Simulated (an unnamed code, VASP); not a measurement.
**AlCo in two plane-wave programs**

Aim: how closely do two programs agree when they are given the same cell, functional and k mesh? The cell is taken from a series of runs on this material, whose earlier steps may have relaxed, scaled, displaced or heated it; both programs get it as it stands.

Program: the unnamed code. Level of theory: plane waves, with VASP 6.6.1 beside it; LDA. Results are calculated unless marked as measured.

## Step 1: Set-up

It takes space group Cmmm (No. 65, orthorhombic). The conventional cell has a = 3.911 Å, b = 3.951 Å, c = 2.807 Å, α = 90.00°, β = 90.00°, γ = 90.00°. Nearest to Al lie 8 Co at 2.41 to 2.42 Å. Co has 8 Al at 2.41 to 2.42 Å nearest. Farther neighbours are not listed.

## Step 2: unnamed code: zone-centre phonons, LDA

The unnamed code runs on its PAW soft_1 files.

Second derivatives magnify differences that forces hide, and they need a tight electronic threshold.

input.yaml

```yaml
crystal:
  lattice:
    - [2.7796930207, -0.0142921515, 0.0]
    - [-0.0142921515, 2.7796930207, 0.0]
    - [0.0, 0.0, 2.8068415211]
  atoms:
    - { symbol: Al, position: [0.0, 0.0, 0.0] }
    - { symbol: Co, position: [0.5, 0.5, 0.5] }
kpoints:
  mp_grid: { grid: [16, 16, 16] }
hamiltonian:
  xc: lda
  pseudopotentials: { kind: paw, paw: { folder: soft_1 }, xc_functional: pbe }
scf:
  occupations: { method: methfessel_paxton, width: 0.2 }
output:
  eigenvalues: true
phonons:
  method: dfpt
```

On the command line:

```console
$ dft run input.yaml --threads 4 --pin off --max-ram 10240MiB --backend cpu --events-out ev --progress --plain --runs-dir out
```

Numbers of over 12 decimals in the logs are rounded to 6 here.

Log:

```text
zone centre: on kpoints.mp_grid the ground state, and the responses unless they are solved on pairs of k-points, stand on 1170 of the mesh's 4096 k-points, reduced under 4 symmetry operations, with k and −k counted as one. Each operation leaves every solved displacement unchanged or reverses it
Engine: dft, aarch64-unknown-linux-gnu
Pseudopotentials: kind: paw
Pseudopotential: Al, paw, valence charge 3, recommended cutoff 420 eV (normal), soft_1/Al.paw
Pseudopotential: Co, paw, valence charge 17, recommended cutoff 420 eV (normal), soft_1/Co.paw
Functional definition: SPW92
  exchange = slater_x
  correlation = pw_c
Crystal: 2 atoms, lattice volume = 21.687 Å³
Basis set: ecut = 420 eV, 437 PW (Γ), exchange–correlation on 40×40×40 points (8 copies of the dense FFT grid, shifted against one another)
Bands: 14, of which v1, the nominal top of the filled ones, is band 10 counted from 1 (9 counted from 0)
Symmetry: 8 space group operations
k-points: 1170 of 4096 (irreducible under 4 space group operations)
Non-local potential: Al, projectors of the file, l = 0: 2, l = 1: 2, l = 2: 1
Non-local potential: Co, projectors of the file, l = 0: 3, l = 1: 2, l = 2: 3, l = 3: 1
PAW form: soft (Blöchl's): semilocal exchange-correlation on the pseudo side does not see the compensation charge
PAW frozen core: Al, regenerated for the run's functional, and the local potential with it (the file was generated under x = pbe(κ = 0.804, μ = 0.219515), c = pbe(β = 0.066725))
PAW frozen core: Co, regenerated for the run's functional, and the local potential with it (the file was generated under x = pbe(κ = 0.804, μ = 0.219515), c = pbe(β = 0.066725))
PAW one-centre angular grid: Al, 110 points (default); XC on 64 Gauss nodes
PAW one-centre angular grid: Co, 590 points (default); XC on 64 Gauss nodes
Initial density: superposition of atomic densities (chi_scale 0.1, normalization cell, long waves kept (reshape's long-wave potential 0.00 eV rms))
Initial wavefunctions: pseudopotential atomic-orbital guess
Functional: x = slater, c = lda
SCF iter   1: F=—  HF=-5577.245288 eV  |F-HF|=—  |Δ(HF+E_count)|=         —  Δρ=6.91e-2  dr2=9.14e-1  ethr=3.10e-3  ⟨swp⟩=4.1  Hψ=74629  notcnv=0
preconditioner: auto → none  [metal: Δε(μ)=0.007 eV  Ē_g=8.964 eV  σ=0.200 eV  W_gap=0.03  n_scr=6 (ndim 8)  ℏωp=27.6 eV  f_vac=0.000  D(μ)=0.86/eV (n_scr^D=6)  sad-step TF]
SCF iter   2: F=—  HF=-5577.206448 eV  |F-HF|=—  |Δ(HF+E_count)|=   3.88e-2  S|Δr|=    0.00e0  Δρ=7.76e-2  dr2=1.15e0  ethr=3.10e-3  ⟨swp⟩=1.0  Hψ=25744  notcnv=0
SCF iter   3: F=—  HF=-5577.006985 eV  |F-HF|=—  |Δ(HF+E_count)|=   1.99e-1  S|Δr|=    0.00e0  Δρ=1.43e-2  dr2=3.68e-2  ethr=3.10e-3  ⟨swp⟩=2.3  Hψ=23342  notcnv=0
SCF iter   4: F=—  HF=-5576.998920 eV  |F-HF|=—  |Δ(HF+E_count)|=   8.06e-3  S|Δr|=    0.00e0  Δρ=1.47e-3  dr2=2.94e-4  ethr=1.84e-4  ⟨swp⟩=1.1  Hψ=25118  notcnv=0  defer=20
SCF iter   5: F=—  HF=-5576.998873 eV  |F-HF|=—  |Δ(HF+E_count)|=   4.72e-5  S|Δr|=    0.00e0  Δρ=2.53e-4  dr2=6.29e-6  ethr=1.47e-6  ⟨swp⟩=2.1  Hψ=22771  notcnv=0  defer=20
SCF iter   6: F=—  HF=-5576.998867 eV  |F-HF|=—  |Δ(HF+E_count)|=   6.43e-6  S|Δr|=    0.00e0  Δρ=3.35e-5  dr2=1.23e-7  ethr=3.15e-8  ⟨swp⟩=2.6  Hψ=27597  notcnv=0  defer=20
SCF iter   7: F=—  HF=-5576.998866 eV  |F-HF|=—  |Δ(HF+E_count)|=   1.01e-6  S|Δr|=    0.00e0  Δρ=4.31e-6  dr2=1.25e-9  ethr=6.16e-10  ⟨swp⟩=2.6  Hψ=26604  notcnv=0  defer=20
SCF iter   8: F=—  HF=-5576.998866 eV  |F-HF|=—  |Δ(HF+E_count)|=  8.58e-10  S|Δr|=    0.00e0  Δρ=5.84e-7  dr2=4.44e-11  ethr=6.24e-12  ⟨swp⟩=2.4  Hψ=28200  notcnv=0  defer=20
SCF iter   9: F=-5576.998866 eV  HF=-5576.998866 eV  |F-HF|=1.82e-12  |Δ(HF+E_count)|=  1.46e-11  S|Δr|=    0.00e0  Δρ=4.48e-8  dr2=2.61e-13  ethr=1.00e-12  ⟨swp⟩=5.1  Hψ=68220  notcnv=0
SCF 1 converged in 9 iterations: F = -5576.998866 eV  dr2 = 2.61e-13
  greatest PAW one-centre occupation: 1.002 electrons in one spin orbital (limit 2), on the Co atom at site 1 (counted from 0), in its partial waves of l = 1
DFPT response loops at Γ: preconditioner auto → Kerker (q_TF=auto, 2.692 Å⁻¹) (partly filled bands, converged f_vac=0.000); β = 1.00, the filter's whole step (`scf.mixing.beta` (0.50) is not read by the response loops under this deck's `scf.mixing.preconditioner`; to damp them name `kerker` or `kerker_dos`, under which they read `scf.mixing.beta`, and type it under 1.00, their step now; both keys bind the ground state too); Broyden in place of MSR1
SCF converged after 9 iterations
Stability not checked: this state was not tested for a lower state beside it, because cold or Methfessel-Paxton smearing, or corrected tetrahedra, fill the levels in a way that the test cannot read (fill_not_monotonic; see scf.lower_state_search)
Free energy (F): -5576.998866 eV
Harris-Foulkes:  -5576.998866 eV  (|F-HF|=1.82e-12)
Internal energy: -5577.000448 eV  (E = F + TS)
E sigma→0 (E₀):  -5576.999261 eV
Entropy (-TS):   0.001583 eV (0.791 meV/atom)
Fermi energy:    15.294464 eV
Step filling:    the computed levels leave a gap of 0.0000 eV = 0.0 smearing widths at the electron count; against every level under it full and every level over it empty, smearing changes F+E_penalty+E_count by +0.528 meV and its σ→0 estimate by +0.133 meV
--- Per-component energies (eV) ---
  E_band       = -266.933072
  E_kinetic    = 325.024838
  E_local      = -3417.259034  (includes V_loc(G=0)·N_el)
  E_nonlocal   = 453.839483
  E_hartree    = 1546.592910
  E_xc         = -132.572939
  E_vxc        = -152.430473  (∫ρ·V_xc dr)
  E_paw        = -1959.018612  (= ΣΔE_a)
  E_vpaw       = -569.293675  (= ΣTr[D̂ρ^β])
  E_aug_tail   = -0.000032  (compensation charges beyond the density's cutoff)
  E_ewald      = -2394.081030
  E_core_change = 0.473968  (= ΣΔE_core)
  E_smearing   = 0.001583  (= −TS)
  E_closure    = 0.000000  (closes the sum)
  Σ components = -5576.998866   (vs F -5576.998866, Δ=0.00e0)
--- Band table (eV; the first three rows and the last of 1170) ---
  k-point 0: bands = [... 6 lower, 11.9883, 14.3724, 14.4057, 14.4286, 21.3000, 21.6409, 21.6979, 24.2976]
  k-point 1: bands = [... 6 lower, 12.0101, 14.3294, 14.3636, 14.4331, 20.5730, 21.7482, 21.8037, 24.3466]
  k-point 2: bands = [... 6 lower, 12.0728, 14.2113, 14.2476, 14.4462, 19.2489, 22.0598, 22.1116, 24.2958]
  k-point 1169: bands = [... 6 lower, 11.0731, 15.0213, 15.0582, 17.6091, 17.6462, 17.7705, 19.9196, 20.9591]
--- Phonons (Γ-DFPT): 4 representative perturbations + reference, on 1170 of 4096 k-points (Σ response iterations 12) ---
  k mesh reduced under 4 symmetry operations, with k and −k counted as one. Each operation leaves every solved displacement unchanged or reverses it
  ASR residual: 9.044e-6 → 0.000e0 eV/Å²; symmetrization residual: 1.557e-6 eV/Å²
  ASR residual per site (eV/Å²): 4.91e-6 9.04e-6
  Γ frequencies (cm⁻¹): 0.00 0.00 0.00 340.96 349.54 356.33
  non-analytic LO–TO correction: not included (Born effective charges unavailable; polar crystals: no LO–TO splitting at Γ)
```

Elapsed: 29 s, on 4 threads of Arm Neoverse V2, shared host; peak memory 1.3 GiB.

(Part 1 of 2 ends here.)

[Lines on the potential files, build, host, timing and source positions are cut from VASP's logs without a mark.]

[Logs are printed without paths, hosts, clocks, repeated set-up lines and the standing remarks that a program may print on its own settings, such as how far it seeks lower states.]

[Hosts, paths, dates, database ids (printed as entryN), source tags and the programs' standing remarks are cut or masked in the printed files.]

[VASP runs that did not converge can be left out without a line of their own.]
